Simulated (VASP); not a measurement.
# Settings for Pd: stacking-fault energies

Pd, Fm-3m (no. 225), 9 atoms in the cell. PBE, tilted supercell; PAW potentials Pd (PBE set). VASP 6.6.1.

Wanted: fault energies within 12 mJ/m².

Slip plane: (111); Slip vector: 1/6<112>.

The series start from k-point spacing (1/Å): 0.25; Cutoff (eV): 320; Smearing width (eV): 0.15; Layers: 6. Each series keeps the choices made before it, and each single choice may use up half of a tolerance. Times cover all steps of a run.

## k-point spacing (1/Å)

| k-point spacing (1/Å) | Fault energies, largest deviation (mJ/m²) | Time (s) |
|---|---|---|
| 0.5 | 149 | 94 |
| 0.35 | 26 | 152 |
| 0.25 | 17 | 261 |
| 0.16 (reference) | 0 | 564 |

Chosen: 0.16; the next looser run is off by more than half of the tolerance, so convergence isn't shown beyond this value.

## Cutoff (eV)

| Cutoff (eV) | Fault energies, largest deviation (mJ/m²) | Time (s) |
|---|---|---|
| 190 | 150 | 448 |
| 250 | 2 | 435 |
| 320 | 1 | 564 |
| 400 (reference) | 0 | 1000 |

Chosen: 250, the loosest value from which every tighter one stays within half of the tolerance.

## Smearing width (eV)

| Smearing width (eV) | Fault energies, largest deviation (mJ/m²) | Time (s) |
|---|---|---|
| 0.4 | 10 | 463 |
| 0.15 | 4 | 435 |
| 0.05 (reference) | 0 | 436 |

Chosen: 0.15.

## Layers

| Layers | Fault energies, largest deviation (mJ/m²) | Time (s) |
|---|---|---|
| 4 | 18 | 340 |
| 6 | 11 | 435 |
| 9 | 6 | 1281 |
| 12 (reference) | 0 | 2907 |

Chosen: 9.

## All choices together

| Input | Fault energies, largest deviation (mJ/m²) | Time (s) |
|---|---|---|
| unrelaxed, coarse mesh (naive) | 138 | 22 |
| chosen settings | 5 | 1281 |
| reference settings throughout | 0 | 7822 |

The chosen settings stay within the tolerance of the reference run, but the reference itself isn't shown to be converged in: k-point spacing (1/Å).

Values of the reference run: Fault energies: 0, 101.3, 198.6, 177, 115.2 mJ/m².

## The input

INCAR.step1:
```
SYSTEM = Pd
PREC     = Accurate       ! precision mode
ENCUT    = 380            ! plane-wave cutoff, eV
EDIFF    = 1E-7           ! SCF threshold, eV
ISMEAR   = 1              ! smearing method
SIGMA    = 0.15           ! smearing width, eV
ALGO     = Normal         ! electronic algorithm
LREAL    = .False.        ! projectors in reciprocal space
LASPH    = .True.         ! aspherical terms in the spheres
NELM     = 100            ! most SCF steps
LWAVE    = .False.        ! write WAVECAR
LCHARG   = .False.        ! write CHGCAR
IBRION   = 2              ! ionic algorithm
NSW      = 30             ! ionic steps
ISIF     = 3              ! what is computed and relaxed
EDIFFG   = -0.005         ! ionic threshold
KPAR     = 4             
```

INCAR.step2, as INCAR.step1 but for:
```
- ENCUT = 380
- EDIFF = 1E-7
- IBRION = 2
- NSW = 30
- ISIF = 3
- EDIFFG = -0.005
+ ENCUT = 250
+ EDIFF = 1E-6
+ NCORE = 1
```

INCAR.step3, as INCAR.step2 but for:
```
+ IBRION = 2
+ NSW = 20
+ EDIFFG = -0.02
```

KPOINTS.step1:
```
k-points
0
Gamma
  14 14 14
```

KPOINTS.step2:
```
Automatic mesh
0
Gamma
  17 17 2
  0 0 0
```

POSCAR.step1:
```
Pd
1.0
    0.0000000000      1.9465000000      1.9465000000
    1.9465000000      0.0000000000      1.9465000000
    1.9465000000      1.9465000000      0.0000000000
Pd
1
Direct
    0.0000000000      0.0000000000      0.0000000000
```

POSCAR.step2:
```
Pd
1.0
    1.9680308986     -1.9680308986      0.0000000000
    0.0000000000      1.9680308986     -1.9680308986
   11.8081853918     11.8081853918     11.8081853918
Pd
9
Direct
    0.6666666670      0.3333333330      0.0555555560
    0.0000000000      0.0000000000      0.1666666670
    0.3333333330      0.6666666670      0.2777777780
    0.6666666670      0.3333333330      0.3888888890
    0.0000000000      0.0000000000      0.5000000000
    0.3333333330      0.6666666670      0.6111111110
    0.6666666670      0.3333333330      0.7222222220
    0.0000000000      0.0000000000      0.8333333330
    0.3333333330      0.6666666670      0.9444444440
```

POSCAR.step3:
```
Pd
1.0
    1.9680308986     -1.9680308986      0.0000000000
    0.0000000000      1.9680308986     -1.9680308986
   11.4801802421     11.9721879667     11.9721879667
Pd
9
Selective dynamics
Direct
    0.6759259260      0.3379629630      0.0555555560  F F T
    0.0277777780      0.0138888890      0.1666666670  F F T
    0.3796296300      0.6898148150      0.2777777780  F F T
    0.7314814810      0.3657407410      0.3888888890  F F T
    0.0833333330      0.0416666670      0.5000000000  F F T
    0.4351851850      0.7175925930      0.6111111110  F F T
    0.7870370370      0.3935185190      0.7222222220  F F T
    0.1388888890      0.0694444440      0.8333333330  F F T
    0.4907407410      0.7453703700      0.9444444440  F F T
```

POSCAR.step4:
```
Pd
1.0
    1.9680308986     -1.9680308986      0.0000000000
    0.0000000000      1.9680308986     -1.9680308986
   11.1521750923     12.1361905416     12.1361905416
Pd
9
Selective dynamics
Direct
    0.6851851850      0.3425925930      0.0555555560  F F T
    0.0555555560      0.0277777780      0.1666666670  F F T
    0.4259259260      0.7129629630      0.2777777780  F F T
    0.7962962960      0.3981481480      0.3888888890  F F T
    0.1666666670      0.0833333330      0.5000000000  F F T
    0.5370370370      0.7685185190      0.6111111110  F F T
    0.9074074070      0.4537037040      0.7222222220  F F T
    0.2777777780      0.1388888890      0.8333333330  F F T
    0.6481481480      0.8240740740      0.9444444440  F F T
```

POSCAR.step5:
```
Pd
1.0
    1.9680308986     -1.9680308986      0.0000000000
    0.0000000000      1.9680308986     -1.9680308986
   10.8241699425     12.3001931165     12.3001931165
Pd
9
Selective dynamics
Direct
    0.6944444440      0.3472222220      0.0555555560  F F T
    0.0833333330      0.0416666670      0.1666666670  F F T
    0.4722222220      0.7361111110      0.2777777780  F F T
    0.8611111110      0.4305555560      0.3888888890  F F T
    0.2500000000      0.1250000000      0.5000000000  F F T
    0.6388888890      0.8194444440      0.6111111110  F F T
    0.0277777780      0.5138888890      0.7222222220  F F T
    0.4166666670      0.2083333330      0.8333333330  F F T
    0.8055555560      0.9027777780      0.9444444440  F F T
```

POSCAR.step6:
```
Pd
1.0
    1.9680308986     -1.9680308986      0.0000000000
    0.0000000000      1.9680308986     -1.9680308986
   10.4961647928     12.4641956914     12.4641956914
Pd
9
Selective dynamics
Direct
    0.7037037040      0.3518518520      0.0555555560  F F T
    0.1111111110      0.0555555560      0.1666666670  F F T
    0.5185185190      0.7592592590      0.2777777780  F F T
    0.9259259260      0.4629629630      0.3888888890  F F T
    0.3333333330      0.1666666670      0.5000000000  F F T
    0.7407407410      0.8703703700      0.6111111110  F F T
    0.1481481480      0.5740740740      0.7222222220  F F T
    0.5555555560      0.2777777780      0.8333333330  F F T
    0.9629629630      0.9814814810      0.9444444440  F F T
```

Commands (each step's output is kept before the next begins):
```
cat potpaw_PBE.64/Pd/POTCAR > POTCAR
cp INCAR.step1 INCAR
cp KPOINTS.step1 KPOINTS
cp POSCAR.step1 POSCAR
mpirun -np 4 vasp_std > vasp.out
rm WAVECAR CHG
cp INCAR.step2 INCAR
cp KPOINTS.step2 KPOINTS
cp POSCAR.step2 POSCAR
mpirun -np 4 vasp_std > vasp.out
rm WAVECAR CHG
cp INCAR.step3 INCAR
cp POSCAR.step3 POSCAR
mpirun -np 4 vasp_std > vasp.out
rm WAVECAR CHG
cp POSCAR.step4 POSCAR
mpirun -np 4 vasp_std > vasp.out
rm WAVECAR CHG
cp POSCAR.step5 POSCAR
mpirun -np 4 vasp_std > vasp.out
rm WAVECAR CHG
cp POSCAR.step6 POSCAR
mpirun -np 4 vasp_std > vasp.out
```

The chosen input took VASP 6.6.1 1281 s on 4 cores (Intel Xeon 6975P-C (Granite Rapids)), a shared host.

## An input that fails: tetrahedra on too few k points

VASP's message: IBZKPT: tetrahedron method fails for NKPT<4. NKPT = 1.

Changes against the starting input:
```
(step 2)
- ISMEAR = 1
+ ISMEAR = -5
(KPOINTS.step2)
-  11 11 2
+  1 1 1
```
